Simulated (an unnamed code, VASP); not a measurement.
# Cross-check of CdAs2 between VASP and the unnamed code, part 2 of 2

Aim: how closely do two programs agree when they are given the same cell, functional and k mesh? The cell is taken from a series of runs on this material, whose earlier steps may have relaxed, scaled, displaced or heated it; both programs get it as it stands.

VASP 6.6.1 and the unnamed code.

So far. Step 2 (VASP: single point, HSE06, spin-orbit coupling): The run ends at a pressure of -2.00 GPa, with forces up to 0.11 eV/Å.

## 3. The unnamed code: single point, HSE06, spin-orbit coupling

Level of this step: the unnamed code beside VASP: Kohn-Sham DFT, plane waves, HSE06, spin-orbit coupling (unnamed code).

The unnamed code runs on its fully relativistic PAW (standard-fr) files.

The same cell, functional, mesh and smearing now go to the unnamed code, which takes its cutoff from its data sets.

File input.yaml:

```yaml
crystal:
  lattice:
    - [-4.076, 4.076, 2.3855]
    - [4.076, -4.076, 2.3855]
    - [4.076, 4.076, -2.3855]
  atoms:
    - { symbol: Cd, position: [0.75, 0.25, 0.5] }
    - { symbol: Cd, position: [0.0, 0.0, 0.0] }
    - { symbol: As, position: [0.375, 0.5605327415, 0.6855327415] }
    - { symbol: As, position: [0.3105327415, 0.125, 0.6855327415] }
    - { symbol: As, position: [0.875, 0.6894672585, 0.3144672585] }
    - { symbol: As, position: [0.4394672585, 0.625, 0.3144672585] }
kpoints:
  mp_grid: { grid: [4, 4, 4] }
  band_path:
    path:
      - [0.0, 0.0, 0.0]
      - [0.0, 0.0, 0.5]
      - [-0.5, 0.5, 0.5]
      - [0.3356309, 0.3356309, -0.3356309]
      - [-0.3356309, 0.6643691, 0.3356309]
      - [0.25, 0.25, 0.25]
      - [0.0, 0.5, 0.0]
      - [0.3333333333, 0.3333333333, -0.3333333333]
    npoints: 1
hamiltonian:
  xc: hse06
scf:
  occupations: { method: fermi_dirac, width: 0.02 }
  n_extra_bands: 12
magnetization:
  noncollinear: true
  spin_orbit: true
output:
  eigenvalues: true
```

Started as:

```bash
$ dft run input.yaml --threads 3 --pin off --max-ram 92160MiB --backend cuda --events-out ev --progress --plain --runs-dir out --devices 1 --max-vram 13GiB
```

Numbers of over 12 decimals in the logs are rounded to 6 here.

The log of the run:

```text
scf.n_extra_bands = 12 over 100 filled bands (N_el = 100.0): the run solves 112 bands
GPUs: using 1 of 1 available (devices: 1).
Engine: dft, x86_64-unknown-linux-gnu
Pseudopotentials: kind: paw_fr
Pseudopotential: Cd, paw_fr, valence charge 20, recommended cutoff 420 eV (normal), Cd.paw#standard-fr
Pseudopotential: As, paw_fr, valence charge 15, recommended cutoff 420 eV (normal), As.paw#standard-fr
Functional definition: HSE06
  parameter a = 0.25
  parameter omega = 0.11/bohr
  exchange = pbe_x - a*pbe_x_sr(omega) + a*exact_x_sr(omega)
  correlation = pbe_c
non-collinear run that drives no moment, with spin-orbit: no starting moment large enough to seed its density (crystal.atoms[].spin), no starting occupations that ask for one, no magnetisation constraint and no magnetic field, so the semilocal B_xc is pinned to zero
device memory: the entry about to start is reckoned to put 5.3 GiB on a device that reports 21.3 GiB free (of which the cap on the GPU budget leaves the run 13.0 GiB)
GPU FFT provider: cuFFT
GPU libraries: cuBLAS 13.8.2, cuFFT 12.4.0, cuSOLVER 12.3.4
Crystal: 6 atoms, lattice volume = 158.529 Å³
Basis set: ecut = 420 eV, 3107 PW (Γ)
Bands: 112, of which v1, the nominal top of the filled ones, is band 100 counted from 1 (99 counted from 0)
Symmetry: 8 space group operations + 8 with time reversal
Magnetic group: BNS 98.158 (UNI 818), of the structure as read, at distance tolerance 5.4e-5 Å
k-points: 13 of 64 (time reversal used)
Projection manifold: j_resolved (fully-relativistic pseudo-atomic orbitals)
Non-local potential: Cd, projectors of the file, l = 0: 3, l = 1: 4, l = 2: 4, l = 3: 2
Non-local potential: As, projectors of the file, l = 0: 2, l = 1: 4, l = 2: 6, l = 3: 2
PAW form: soft (Blöchl's): semilocal exchange-correlation on the pseudo side does not see the compensation charge
PAW frozen core: Cd, regenerated for the run's functional, and the local potential with it (the file was generated under x = pbe(κ = 0.804, μ = 0.219515), c = pbe(β = 0.066725))
PAW frozen core: As, regenerated for the run's functional, and the local potential with it (the file was generated under x = pbe(κ = 0.804, μ = 0.219515), c = pbe(β = 0.066725))
PAW one-centre angular grid: Cd, 590 points (default); XC on 96 Gauss nodes
PAW one-centre angular grid: As, 590 points (default); XC on 187 of its mesh's 2695 points in the sphere
Initial density: superposition of atomic densities (chi_scale 0.1, normalization cell, long waves kept (reshape's long-wave potential 0.03 eV rms))
Initial wavefunctions: pseudopotential atomic-orbital guess
GPU buffer pool allocated for 91125 grid points (all kernels)
GPU transforms: local potential and band sums: pruned to the plane-wave sphere, on 45×45×45
Functional: x = pbe(κ = 0.804, μ = 0.219515), c = pbe(β = 0.066725), warm-up for x = pbe(κ = 0.804, μ = 0.219515) + 0.25 (exact − pbe) at short range (hse, ω = 0.207870 Å⁻¹), c = pbe(β = 0.066725); HSE06 as pw.x's `hse` composes it (authors' and Libxc's form: `xc: wpbeh`)
SCF iter   1: F=—  HF=-35940.131957 eV  |F-HF|=—  |Δ(HF+E_count)|=         —  Δρ=3.55e-2  dr2=1.66e0  dr2_m=0.00e0 (ungated)  ethr=1.00e-1  |M|=0.00e0 ∫|m|=0.00e0 μB  |m|>n=0.0e0 m-floor=0.0e0 τ_xc=0.0e0  β_m=0.30  ⟨swp⟩=5.2  Hψ=4765  notcnv=0
preconditioner: auto → none  [insulator: Δε(μ)=0.047 eV  Ē_g=9.957 eV  σ=0.020 eV  W_gap=0.52  n_scr=44 (ndim 8)  ℏωp=19.6 eV  f_vac=0.109  D(μ)=0.56/eV (n_scr^D=0)]
SCF iter   2: F=—  HF=-35939.898392 eV  |F-HF|=—  |Δ(HF+E_count)|=   2.34e-1  Δρ=1.73e-2  dr2=3.22e-1  dr2_m=0.00e0 (ungated)  ethr=1.66e-3  |M|=0.00e0 ∫|m|=0.00e0 μB  |m|>n=0.0e0 m-floor=0.0e0 τ_xc=0.0e0  β_m=0.37  ⟨swp⟩=5.2  Hψ=3786  notcnv=0  defer=4
SCF iter   3: F=—  HF=-35939.866560 eV  |F-HF|=—  |Δ(HF+E_count)|=   3.18e-2  Δρ=8.72e-3  dr2=7.67e-2  dr2_m=0.00e0 (ungated)  ethr=3.22e-4  |M|=0.00e0 ∫|m|=0.00e0 μB  |m|>n=0.0e0 m-floor=0.0e0 τ_xc=0.0e0  β_m=0.52  ⟨swp⟩=3.6  Hψ=2955  notcnv=0  defer=5
iter 4 solved again at ethr=1.04e-6 eV; its pass at ethr=7.67e-5 eV (dr2=1.04e-3 eV) is discarded
SCF iter   4: F=—  HF=-35939.867704 eV  |F-HF|=—  |Δ(HF+E_count)|=   1.14e-3  Δρ=1.00e-3  dr2=1.16e-3  dr2_m=0.00e0 (ungated)  ethr=1.04e-6  |M|=0.00e0 ∫|m|=0.00e0 μB  |m|>n=0.0e0 m-floor=0.0e0 τ_xc=0.0e0  β_m=0.48  ⟨swp⟩=5.5  Hψ=7529  notcnv=0  defer=11
SCF iter   5: F=—  HF=-35939.866594 eV  |F-HF|=—  |Δ(HF+E_count)|=   1.11e-3  Δρ=5.53e-4  dr2=2.36e-4  dr2_m=0.00e0 (ungated)  ethr=1.04e-6  |M|=0.00e0 ∫|m|=0.00e0 μB  |m|>n=0.0e0 m-floor=0.0e0 τ_xc=0.0e0  β_m=0.70  ⟨swp⟩=3.1  Hψ=3687  notcnv=0
SCF iter   6: F=—  HF=-35939.866626 eV  |F-HF|=—  |Δ(HF+E_count)|=   3.18e-5  Δρ=8.95e-5  dr2=1.69e-5  dr2_m=0.00e0 (ungated)  ethr=2.36e-7  |M|=0.00e0 ∫|m|=0.00e0 μB  |m|>n=0.0e0 m-floor=0.0e0 τ_xc=0.0e0  β_m=0.66  ⟨swp⟩=3.1  Hψ=3846  notcnv=0
[...]
SCF iter   7: F=-35941.333235 eV  HF=-35941.333235 eV  |F-HF|=9.36e-8  |Δ(HF+E_count)|=   1.20e-5  Δρ=1.21e-5  dr2=3.61e-6  dr2_m=0.00e0 (ungated)  ethr=4.41e-9  |M|=0.00e0 ∫|m|=0.00e0 μB  |m|>n=0.0e0 m-floor=0.0e0 τ_xc=0.0e0  ⟨swp⟩=4.0  Hψ=3945  notcnv=0
SCF 2 stopped early in 7 iterations: F = -35941.333235 eV  dr2 = 3.61e-6
  greatest PAW one-centre occupation: 1.000 electrons in one spin orbital (limit 2), on the Cd atom at site 0 (counted from 0), in its partial waves of l = 0
hybrid outer 1: dexx = +3.495e-2 eV, tail = 2.53e-4 eV
GPU FFT provider: cuFFT
GPU libraries: cuBLAS 13.8.2, cuFFT 12.4.0, cuSOLVER 12.3.4
Projection manifold: j_resolved (fully-relativistic pseudo-atomic orbitals)
GPU buffer pool allocated for 91125 grid points (all kernels)
GPU transforms: local potential and band sums: pruned to the plane-wave sphere, on 45×45×45
Exchange kernel: α = 0.2500, screened, ω = 0.2079 Å⁻¹, Wigner–Seitz truncation, v(0) = 1045.9588 eV·Å³, q-mesh 4×4×4, nearest image of the exchange supercell L = 19.08 Å, pair-density grid 32×32×32, without the augmentation charges, whose exchange is taken in its separable form by FFT convolution over the k-point mesh (sized by the pseudopotential files, 30×45×40 at the most), smooth part of the exact exchange by density-matrix convolution in up to 8.37 GiB of GPU memory as planned if the GPU has room (build and FFT work areas not counted)
Frozen-core exchange: fock
SCF iter   1: F=—  HF=-35941.334305 eV  |F-HF|=—  |Δ(HF+E_count)|=         —  Δρ=6.27e-5  dr2=5.24e-6  dr2_m=0.00e0 (ungated)  ethr=1.26e-6  |M|=0.00e0 ∫|m|=0.00e0 μB  |m|>n=0.0e0 m-floor=0.0e0 τ_xc=0.0e0  β_m=0.30  ⟨swp⟩=5.8  Hψ=3103  notcnv=0
preconditioner: auto → none  [insulator: Δε(μ)=0.800 eV  Ē_g=11.088 eV  σ=0.020 eV  W_gap=1.00  n_scr=44 (ndim 8)  ℏωp=19.6 eV  f_vac=0.124  D(μ)=0.00/eV (n_scr^D=0)]
SCF iter   2: F=—  HF=-35941.334322 eV  |F-HF|=—  |Δ(HF+E_count)|=   1.73e-5  Δρ=2.60e-5  dr2=1.23e-6  dr2_m=0.00e0 (ungated)  ethr=2.38e-9  |M|=0.00e0 ∫|m|=0.00e0 μB  |m|>n=0.0e0 m-floor=0.0e0 τ_xc=0.0e0  β_m=0.30  ⟨swp⟩=4.8  Hψ=5266  notcnv=0
SCF iter   3: F=—  HF=-35941.334322 eV  |F-HF|=—  |Δ(HF+E_count)|=   1.97e-7  Δρ=1.71e-5  dr2=8.71e-7  dr2_m=0.00e0 (ungated)  ethr=7.28e-10  |M|=0.00e0 ∫|m|=0.00e0 μB  |m|>n=0.0e0 m-floor=0.0e0 τ_xc=0.0e0  β_m=0.56  ⟨swp⟩=2.4  Hψ=2776  notcnv=0
iter 4 solved again at ethr=7.09e-12 eV; its pass at ethr=2.77e-10 eV (dr2=7.09e-9 eV) is discarded
SCF iter   4: F=-35941.334324 eV  HF=-35941.334324 eV  |F-HF|=1.19e-8  |Δ(HF+E_count)|=   2.56e-6  Δρ=2.83e-6  dr2=1.42e-8  dr2_m=0.00e0 (ungated)  ethr=7.48e-12 (applied; sched 7.09e-12)  |M|=0.00e0 ∫|m|=0.00e0 μB  |m|>n=0.0e0 m-floor=0.0e0 τ_xc=0.0e0  ⟨swp⟩=4.9  Hψ=7433  notcnv=0
SCF 3 converged in 4 iterations: F = -35941.334324 eV  dr2 = 1.42e-8
hybrid outer 2: dexx = +3.310e-6 eV, tail = 1.86e-7 eV, Δε = 2.30e-3 eV (about 8.59e-5 eV left of the loop's levels)
device memory: the entry about to start is reckoned to put 1.8 GiB on a device that reports 22.1 GiB free (of which the cap on the GPU budget leaves the run 13.0 GiB)
NSCF: frozen V_eff on 8 k-points
hybrid SCF converged: 2 outer / 11 inner (+8 warm-up), last move |dexx| = 3.31e-6 eV, tail = 1.86e-7 eV
Magnetization: |M| = 0.0000 μB,  M = (+0.0000, +0.0000, +0.0000) μB
Absolute magnetization: 0.0000 μB (∫|m|)
  site 0: m = (+0.0000, +0.0000, +0.0000) μB, |m| = 0.0000 μB  (R = 1.14 Å)
  site 1: m = (+0.0000, +0.0000, +0.0000) μB, |m| = 0.0000 μB  (R = 1.14 Å)
  site 2: m = (+0.0000, +0.0000, +0.0000) μB, |m| = 0.0000 μB  (R = 1.01 Å)
  site 3: m = (+0.0000, +0.0000, +0.0000) μB, |m| = 0.0000 μB  (R = 1.01 Å)
  site 4: m = (+0.0000, +0.0000, +0.0000) μB, |m| = 0.0000 μB  (R = 1.01 Å)
  site 5: m = (+0.0000, +0.0000, +0.0000) μB, |m| = 0.0000 μB  (R = 1.01 Å)
Free energy (F): -35941.334311 eV
Frozen-core exchange: fock
Harris-Foulkes:  -35941.334311 eV  (|F-HF|=1.19e-8)
Internal energy: -35941.334311 eV  (E = F + TS)
E sigma→0 (E₀):  -35941.334311 eV
Fermi energy:    8.347849 eV
--- Per-component energies (eV) ---
  E_band       = -2317.282754
  E_kinetic    = 1417.144362
  E_local      = -15501.343890  (includes V_loc(G=0)·N_el)
  E_nonlocal   = -2619.137137
  E_hartree    = 7795.808700
  E_xc         = -536.492809
  E_vxc        = -603.391190  (∫ρ·V_xc dr)
  E_exx        = -420.257814  (= α·E_x^exact, valence–valence)
  E_paw        = -15221.399537  (= ΣΔE_a)
  E_vpaw       = 238.338447  (= ΣTr[D̂ρ^β])
  E_aug_tail   = 0.000053  (compensation charges beyond the density's cutoff)
  E_ewald      = -10851.435118
  E_core_change = -4.221121  (= ΣΔE_core)
  E_smearing   = -0.000000  (= −TS)
  E_closure    = -0.000000  (closes the sum)
  Σ components = -35941.334311   (vs F -35941.334311, Δ=-7.28e-12)
--- Band table (eV; the first three rows and the last of 13) ---
  k-point 0: bands = [... 96 lower, 7.0279, 7.0279, 7.0812, 7.0812, 8.7483, 8.7483, 11.5088, 11.5088, ... 8 higher]
  k-point 1: bands = [... 96 lower, 6.7253, 6.8363, 6.9427, 6.9487, 9.2920, 9.3056, 11.3338, 11.3539, ... 8 higher]
  k-point 2: bands = [... 96 lower, 6.6773, 6.6773, 7.2592, 7.2592, 10.0707, 10.0707, 10.5281, 10.5281, ... 8 higher]
  k-point 12: bands = [... 96 lower, 7.3768, 7.3768, 7.9473, 7.9473, 9.3800, 9.3800, 10.1984, 10.1984, ... 8 higher]
```

The job ended after 3.5 min (1 × NVIDIA H100 80GB HBM3 (shared by up to 6 runs) with 3 threads of AMD EPYC 7R13 (Zen 3), shared host; peak memory 3.2 GiB).

Reading the cycles: dr2 is the Hartree energy of the density residual (eV), the measure of convergence; HF is the Harris–Foulkes estimate of the energy, which meets the free energy F at convergence.

## 4. Comparison

Known differences besides the potentials themselves: spin-orbit coupling enters by fully relativistic files in the unnamed code and inside the spheres in VASP; exact exchange at q = 0 is treated differently, which shows on coarse meshes; VASP keeps PBE cores, the unnamed code makes them for the functional; the data sets hold 100 valence electrons in the unnamed code (on its fully relativistic PAW (standard-fr) files) and 44 in VASP; the cutoff is 420 eV in the unnamed code and 400 eV in VASP; VASP takes a coarser grid for exact exchange (PRECFOCK = Fast). Total energies have different zeros and are not compared.

Both answers:

```
              quantity  unnamed  VASP  difference
gap on the k mesh (eV)   0.801  0.806      -0.005
```

A gap on the mesh is an upper bound, since the band edges may lie between its points.

## 5. Results

```yaml
difference_in_gap_on_the_k_mesh_single_point_hse06_spin_orbit_coupling: -0.0054 eV
```

**Reading.** The difference in gap on the k mesh is -0.0054 eV (single point, HSE06, spin-orbit coupling), within the 0.08 eV picked in this series as the mark of a large difference. The data sets hold unlike numbers of valence electrons (100 in the unnamed code and 44 in VASP), so part of the differences may come from the potentials. Such differences can come from data sets, numerical settings and the points named under the comparisons, not from the functional's error against experiment.

[Lines on the potential files, build, host, timing and source positions are cut from VASP's logs without a mark.]

[Logs are printed without paths, hosts, clocks, repeated set-up lines and the standing remarks that a program may print on its own settings, such as how far it seeks lower states.]

[Hosts, paths, dates, database ids (printed as entryN), source tags and the programs' standing remarks are cut or masked in the printed files.]

[VASP runs that did not converge can be left out without a line of their own.]
